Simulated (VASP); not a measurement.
# Li2O: GW quasiparticle gap, part 3 of 5

Aim: the quasiparticle gap of Li2O, and what it costs to get it. The cell is of the fluorite type, one of the forms listed for this formula. The start is a cell from a database of measured crystal structures.

VASP 6.6.1, plane waves and PAW; the level of theory is named at each step.

So far, quasiparticle gap on the mesh (eV): step 4 (evGW0) 7.92. Also gap on the k-mesh (eV): step 3 (empty bands, functional PBE) 4.99.

## 5. evGW

This step: evGW on PBE; plane waves and PAW (O_GW, Li_GW) (VASP 6.6.1).

The levels are updated in both G and W; wider gaps weaken the screening and open the gap further.

Input file INCAR:

```
SYSTEM = Li2O
PREC = Accurate
ENCUT = 440
ISMEAR = 0
SIGMA = 0.01
LREAL = .FALSE.
GGA = PE
NBANDS = 160
ALGO = EVGW
NELMGW = 4
ENCUTGW = 200
NOMEGA = 64
PRECFOCK = Fast
NBANDSGW = 16
LWAVE = .FALSE.
LCHARG = .FALSE.
```

Input file POSCAR:

```
Li2O
1.0
    0.0000000000      2.3050000000      2.3050000000
    2.3050000000      0.0000000000      2.3050000000
    2.3050000000      2.3050000000      0.0000000000
O Li
1 2
Direct
    0.0000000000      0.0000000000      0.0000000000
    0.7500000000      0.7500000000      0.7500000000
    0.2500000000      0.2500000000      0.2500000000
```

Input file KPOINTS:

```
Automatic mesh
0
Gamma
4 4 4
0 0 0
```

PAW data sets: O_GW and Li_GW (PBE family, release 64).

The run is started by

```console
$ mpirun -np 8 vasp_std
```

Output:

```text
[banner, memory and clock lines left out]
running    8 mpi-ranks, on    1 nodes
 distrk:  each k-point on    8 cores,    1 groups
 distr:  one band on    1 cores,    8 groups

 POSCAR found type information on POSCAR O Li
 POSCAR found :  2 types and       3 ions
 [... a notice as in an earlier step ...]

 [... a notice as in an earlier step ...]

 LDA part: xc-table for (Slater+PW92), standard interpolation
 found WAVECAR, reading the header
 POSCAR, INCAR and KPOINTS ok, starting setup
 FFT: planning ... GRIDC
 FFT: planning ... GRID_SOFT
 FFT: planning ... GRID
 reading WAVECAR
 the WAVECAR file was read successfully
 initial charge from wavefunction
 available memory per node:     25.44 GB, setting MAXMEM to     26054

 The Fermi energy was updated, please check that it is located mid-gap
 values below the HOMO (VB) or above the LUMO (CB) will cause erroneous energies
 E-fermi :   0.2535

 calculate exact exchange contribution
 the WAVEDER file was read successfully
energies w=
    0.000    0.000    0.504    0.000    1.007    0.000    1.508    0.000
    2.005    0.000    2.498    0.000    2.987    0.000    3.469    0.000
    3.945    0.000    4.415    0.000    4.878    0.000    5.335    0.000
    5.785    0.000    6.230    0.000    6.669    0.000    7.103    0.000
    7.532    0.000    7.957    0.000    8.380    0.000    8.800    0.000
    9.218    0.000    9.636    0.000   10.055    0.000   10.474    0.000
   10.897    0.000   11.322    0.000   11.753    0.000   12.189    0.000
   12.633    0.000   13.086    0.000   13.549    0.000   14.024    0.000
   14.514    0.000   15.020    0.000   15.545    0.000   16.091    0.000
   16.661    0.000   17.260    0.000   17.890    0.000   18.557    0.000
   19.265    0.000   20.021    0.000   20.832    0.000   21.707    0.000
   22.655    0.000   23.690    0.000   24.826    0.000   26.081    0.000
   27.478    0.000   29.046    0.000   30.821    0.000   32.851    0.000
   35.195    0.000   37.938    0.000   41.192    0.000   45.116    0.000
   49.942    0.000   56.018    0.000   63.897    0.000   74.511    0.000
   89.561    0.000  112.516    0.000  151.733    0.000  233.717    0.000
 responsefunction array rank=     176
 LDA part: xc-table for (Slater+PW92), standard interpolation

 min. memory requirement per mpi rank     95.6 MB, per node    764.9 MB

 allocating   8 responsefunctions rank=   176
 shmem allocating  64 responsefunctions rank=   176
 response function shared by NCSHMEM nodes    1
 Doing            8  frequencies on each core in blocks of           64
NQ=   1    0.0000    0.0000    0.0000,
|.........|.........|.........|.........|.........|.........|.........|.........
 performed        120000 updates of chi_q(r,r)
 total number of BLAS operations         27.61 Gflops
NQ=   2    0.2500    0.0000    0.0000,
|.........|.........|.........|.........|.........|.........|.........|.........
 performed        425000 updates of chi_q(r,r)
 total number of BLAS operations         87.02 Gflops
NQ=   3    0.5000    0.0000    0.0000,
|.........|.........|.........|.........|.........|.........|.........|.........
 performed        637000 updates of chi_q(r,r)
 total number of BLAS operations        128.49 Gflops
NQ=   4    0.2500    0.2500    0.0000,
|.........|.........|.........|.........|.........|.........|.........|.........
 performed        906000 updates of chi_q(r,r)
 total number of BLAS operations        187.14 Gflops
NQ=   5    0.5000    0.2500    0.0000,
|.........|.........|.........|.........|.........|.........|.........|.........
 performed       1293000 updates of chi_q(r,r)
 total number of BLAS operations        264.44 Gflops
NQ=   6   -0.2500    0.2500    0.0000,
|.........|.........|.........|.........|.........|.........|.........|.........
 performed       1628000 updates of chi_q(r,r)
 total number of BLAS operations        329.83 Gflops
NQ=   7    0.5000    0.5000    0.0000,
|.........|.........|.........|.........|.........|.........|.........|.........
 performed       1820000 updates of chi_q(r,r)
 total number of BLAS operations        364.49 Gflops
NQ=   8   -0.2500    0.5000    0.2500,
|.........|.........|.........|.........|.........|.........|.........|.........
 performed       2094000 updates of chi_q(r,r)
 total number of BLAS operations        417.92 Gflops
 resolving degeneracies of screened two electron integrals

 calculate QP shifts <psi_nk| G(iteration)W_0 |psi_nk>: iteration 1
 allocating   8 responsefunctions rank=   176
 shmem allocating  64 responsefunctions rank=   176
 response function shared by NCSHMEM nodes    1
 Doing            8  frequencies on each core in blocks of           64
NQ=   1    0.0000    0.0000    0.0000,
|.........|.........|.........|.........|.........|.........|.........|.........
 performed        120000 updates of chi_q(r,r)
 total number of BLAS operations         27.61 Gflops
NQ=   2    0.2500    0.0000    0.0000,
|.........|.........|.........|.........|.........|.........|.........|.........
 performed        425000 updates of chi_q(r,r)
 total number of BLAS operations         87.02 Gflops
NQ=   3    0.5000    0.0000    0.0000,
|.........|.........|.........|.........|.........|.........|.........|.........
 performed        637000 updates of chi_q(r,r)
 total number of BLAS operations        128.49 Gflops
NQ=   4    0.2500    0.2500    0.0000,
|.........|.........|.........|.........|.........|.........|.........|.........
 performed        906000 updates of chi_q(r,r)
 total number of BLAS operations        187.14 Gflops
NQ=   5    0.5000    0.2500    0.0000,
|.........|.........|.........|.........|.........|.........|.........|.........
 performed       1293000 updates of chi_q(r,r)
 total number of BLAS operations        264.44 Gflops
NQ=   6   -0.2500    0.2500    0.0000,
|.........|.........|.........|.........|.........|.........|.........|.........
 performed       1628000 updates of chi_q(r,r)
 total number of BLAS operations        329.83 Gflops
NQ=   7    0.5000    0.5000    0.0000,
|.........|.........|.........|.........|.........|.........|.........|.........
 performed       1820000 updates of chi_q(r,r)
 total number of BLAS operations        364.49 Gflops
NQ=   8   -0.2500    0.5000    0.2500,
|.........|.........|.........|.........|.........|.........|.........|.........
 performed       2094000 updates of chi_q(r,r)
 total number of BLAS operations        417.92 Gflops
 resolving degeneracies of screened two electron integrals

 calculate QP shifts <psi_nk| G(iteration)W_0 |psi_nk>: iteration 2
 allocating   8 responsefunctions rank=   176
 shmem allocating  64 responsefunctions rank=   176
 response function shared by NCSHMEM nodes    1
 Doing            8  frequencies on each core in blocks of           64
NQ=   1    0.0000    0.0000    0.0000,
|.........|.........|.........|.........|.........|.........|.........|.........
 performed        120000 updates of chi_q(r,r)
 total number of BLAS operations         27.61 Gflops
NQ=   2    0.2500    0.0000    0.0000,
|.........|.........|.........|.........|.........|.........|.........|.........
 performed        425000 updates of chi_q(r,r)
 total number of BLAS operations         87.02 Gflops
NQ=   3    0.5000    0.0000    0.0000,
|.........|.........|.........|.........|.........|.........|.........|.........
 performed        637000 updates of chi_q(r,r)
 total number of BLAS operations        128.49 Gflops
NQ=   4    0.2500    0.2500    0.0000,
|.........|.........|.........|.........|.........|.........|.........|.........
 performed        906000 updates of chi_q(r,r)
 total number of BLAS operations        187.14 Gflops
NQ=   5    0.5000    0.2500    0.0000,
|.........|.........|.........|.........|.........|.........|.........|.........
 performed       1293000 updates of chi_q(r,r)
 total number of BLAS operations        264.44 Gflops
NQ=   6   -0.2500    0.2500    0.0000,
|.........|.........|.........|.........|.........|.........|.........|.........
 performed       1628000 updates of chi_q(r,r)
 total number of BLAS operations        329.83 Gflops
NQ=   7    0.5000    0.5000    0.0000,
|.........|.........|.........|.........|.........|.........|.........|.........
 performed       1820000 updates of chi_q(r,r)
 total number of BLAS operations        364.49 Gflops
NQ=   8   -0.2500    0.5000    0.2500,
|.........|.........|.........|.........|.........|.........|.........|.........
 performed       2094000 updates of chi_q(r,r)
 total number of BLAS operations        417.92 Gflops
 resolving degeneracies of screened two electron integrals

 calculate QP shifts <psi_nk| G(iteration)W_0 |psi_nk>: iteration 3
 allocating   8 responsefunctions rank=   176
 shmem allocating  64 responsefunctions rank=   176
 response function shared by NCSHMEM nodes    1
 Doing            8  frequencies on each core in blocks of           64
NQ=   1    0.0000    0.0000    0.0000,
|.........|.........|.........|.........|.........|.........|.........|.........
 performed        120000 updates of chi_q(r,r)
 total number of BLAS operations         27.61 Gflops
NQ=   2    0.2500    0.0000    0.0000,
|.........|.........|.........|.........|.........|.........|.........|.........
 performed        425000 updates of chi_q(r,r)
 total number of BLAS operations         87.02 Gflops
NQ=   3    0.5000    0.0000    0.0000,
|.........|.........|.........|.........|.........|.........|.........|.........
 performed        637000 updates of chi_q(r,r)
 total number of BLAS operations        128.49 Gflops
NQ=   4    0.2500    0.2500    0.0000,
|.........|.........|.........|.........|.........|.........|.........|.........
 performed        906000 updates of chi_q(r,r)
 total number of BLAS operations        187.14 Gflops
NQ=   5    0.5000    0.2500    0.0000,
|.........|.........|.........|.........|.........|.........|.........|.........
 performed       1293000 updates of chi_q(r,r)
 total number of BLAS operations        264.44 Gflops
NQ=   6   -0.2500    0.2500    0.0000,
|.........|.........|.........|.........|.........|.........|.........|.........
 performed       1628000 updates of chi_q(r,r)
 total number of BLAS operations        329.83 Gflops
NQ=   7    0.5000    0.5000    0.0000,
|.........|.........|.........|.........|.........|.........|.........|.........
 performed       1820000 updates of chi_q(r,r)
 total number of BLAS operations        364.49 Gflops
NQ=   8   -0.2500    0.5000    0.2500,
|.........|.........|.........|.........|.........|.........|.........|.........
 performed       2094000 updates of chi_q(r,r)
 total number of BLAS operations        417.92 Gflops
 resolving degeneracies of screened two electron integrals

 calculate QP shifts <psi_nk| G(iteration)W_0 |psi_nk>: iteration 4
 entering main loop
```

It took 37 s on 8 MPI ranks of Intel Xeon Platinum 8488C (Sapphire Rapids), shared host; peak memory 1.4 GiB.

OUTCAR, selected parts (step 5):

```text
   NELECT =       8.0000    total number of electrons

 E-fermi :   0.2535

 QP shifts <psi_nk| G(iteration)W_0 |psi_nk>: iteration 2
 k-point   1 :       0.0000    0.0000    0.0000
  band No. old QP-enery  QP-energies   sigma(KS)   T+V_ion+V_H  V^pw_x(r,r')   Z            occupation Imag(sigma)
      1     -20.0275     -21.3094     -22.9046       1.2525     -30.5748       0.7891       2.0000       0.7981
      2      -3.7929      -4.4403     -21.3505      16.7597     -24.6320       0.8114       2.0000       0.0356
      3      -3.7929      -4.4403     -21.3505      16.7597     -24.6320       0.8114       2.0000       0.0356
      4      -3.7929      -4.4403     -21.3505      16.7597     -24.6320       0.8114       2.0000       0.0356
      5       4.0007       4.3741      -7.9441      12.3764      -4.7604       0.8650       0.0000      -0.0453
      6      11.1727      11.6394      -6.1618      17.8720      -2.4994       0.8681       0.0000      -0.0398
      7      11.1727      11.6394      -6.1618      17.8720      -2.4994       0.8681       0.0000      -0.0398
      8      11.1727      11.6394      -6.1618      17.8720      -2.4994       0.8681       0.0000      -0.0398
    ...

 k-point   2 :       0.2500    0.0000    0.0000
  band No. old QP-enery  QP-energies   sigma(KS)   T+V_ion+V_H  V^pw_x(r,r')   Z            occupation Imag(sigma)
      1     -19.9312     -21.1015     -23.0546       1.5813     -30.7366       0.7589       2.0000       0.7400
      2      -5.5951      -6.3198     -18.8242      12.3290     -22.0309       0.8051       2.0000       0.0313
      3      -4.0608      -4.7236     -21.0284      16.1525     -24.3184       0.8131       2.0000       0.0337
      4      -4.0608      -4.7236     -21.0284      16.1525     -24.3184       0.8131       2.0000       0.0337
      5       5.6137       6.0252      -9.1986      15.2941      -5.9573       0.8540       0.0000      -0.0409
      6      10.9397      11.4726      -7.8583      19.4241      -4.0705       0.8510       0.0000      -0.0437
      7      11.5695      12.0675      -6.3707      18.5174      -2.6429       0.8628       0.0000      -0.0435
      8      11.5695      12.0675      -6.3707      18.5174      -2.6429       0.8628       0.0000      -0.0435
    ...

 QP shifts <psi_nk| G(iteration)W_0 |psi_nk>: iteration 3
 k-point   1 :       0.0000    0.0000    0.0000
  band No. old QP-enery  QP-energies   sigma(KS)   T+V_ion+V_H  V^pw_x(r,r')   Z            occupation Imag(sigma)
      1     -21.3094     -21.6683     -23.0232       1.2525     -30.5748       0.7781       2.0000       0.6762
      2      -4.4403      -4.6609     -21.4673      16.7597     -24.6320       0.8251       2.0000       0.0274
      3      -4.4403      -4.6609     -21.4673      16.7597     -24.6320       0.8251       2.0000       0.0274
      4      -4.4403      -4.6609     -21.4673      16.7597     -24.6320       0.8251       2.0000       0.0274
      5       4.3741       4.4960      -7.8623      12.3764      -4.7604       0.8707       0.0000      -0.0451
      6      11.6394      11.7882      -6.0637      17.8720      -2.4994       0.8812       0.0000      -0.0383
      7      11.6394      11.7882      -6.0637      17.8720      -2.4994       0.8812       0.0000      -0.0383
      8      11.6394      11.7882      -6.0637      17.8720      -2.4994       0.8812       0.0000      -0.0383
    ...

 QP shifts <psi_nk| G(iteration)W_0 |psi_nk>: iteration 4
 k-point   1 :       0.0000    0.0000    0.0000
  band No. old QP-enery  QP-energies   sigma(KS)   T+V_ion+V_H  V^pw_x(r,r')   Z            occupation Imag(sigma)
      1     -21.6683     -21.8080     -23.1006       1.2525     -30.5748       0.7771       2.0000       0.6313
      2      -4.6609      -4.7286     -21.5021      16.7597     -24.6320       0.8308       2.0000       0.0292
      3      -4.6609      -4.7286     -21.5021      16.7597     -24.6320       0.8308       2.0000       0.0292
      4      -4.6609      -4.7286     -21.5021      16.7597     -24.6320       0.8308       2.0000       0.0292
      5       4.4960       4.5225      -7.8499      12.3764      -4.7604       0.8678       0.0000      -0.0477
      6      11.7882      11.8322      -6.0341      17.8720      -2.4994       0.8836       0.0000      -0.0368
      7      11.7882      11.8322      -6.0341      17.8720      -2.4994       0.8836       0.0000      -0.0368
      8      11.7882      11.8322      -6.0341      17.8720      -2.4994       0.8836       0.0000      -0.0368
    ...

[... 16 parts as in an earlier step ...]

[... 22 further parts left out ...]
```

This step gave:

```
quasiparticle gap on the mesh                 : 8.798 eV
smallest direct quasiparticle gap on the mesh : 9.251 eV
```

QP gap by iteration, by row:

```csv
iteration,gap (eV),direct gap (eV)
1,7.375,7.794
2,8.364,8.814
3,8.699,9.157
4,8.798,9.251
```

GW takes the gap from 4.992 to 8.798 eV. That is +880 meV against evGW0 on PBE. The last pass still moved it by +98 meV. The value holds for 160 bands, ENCUTGW = 200 eV and this mesh, and isn't shown to be converged in them.

[end of part 3 of 5]

[Lines on the potential files, build, host, timing and source positions are cut from VASP's logs without a mark.]

[Logs are printed without paths, hosts, clocks, repeated set-up lines and the standing remarks that a program may print on its own settings, such as how far it seeks lower states.]

[Hosts, paths, dates, database ids (printed as entryN), source tags and the programs' standing remarks are cut or masked in the printed files.]

[Pressures printed for these runs are not shown converged in the cutoff: they can be off by several GPa and have the wrong sign.]

[In band tables of VASP the shares of atoms and orbitals are scaled to a sum of 1 inside the atoms' spheres.]
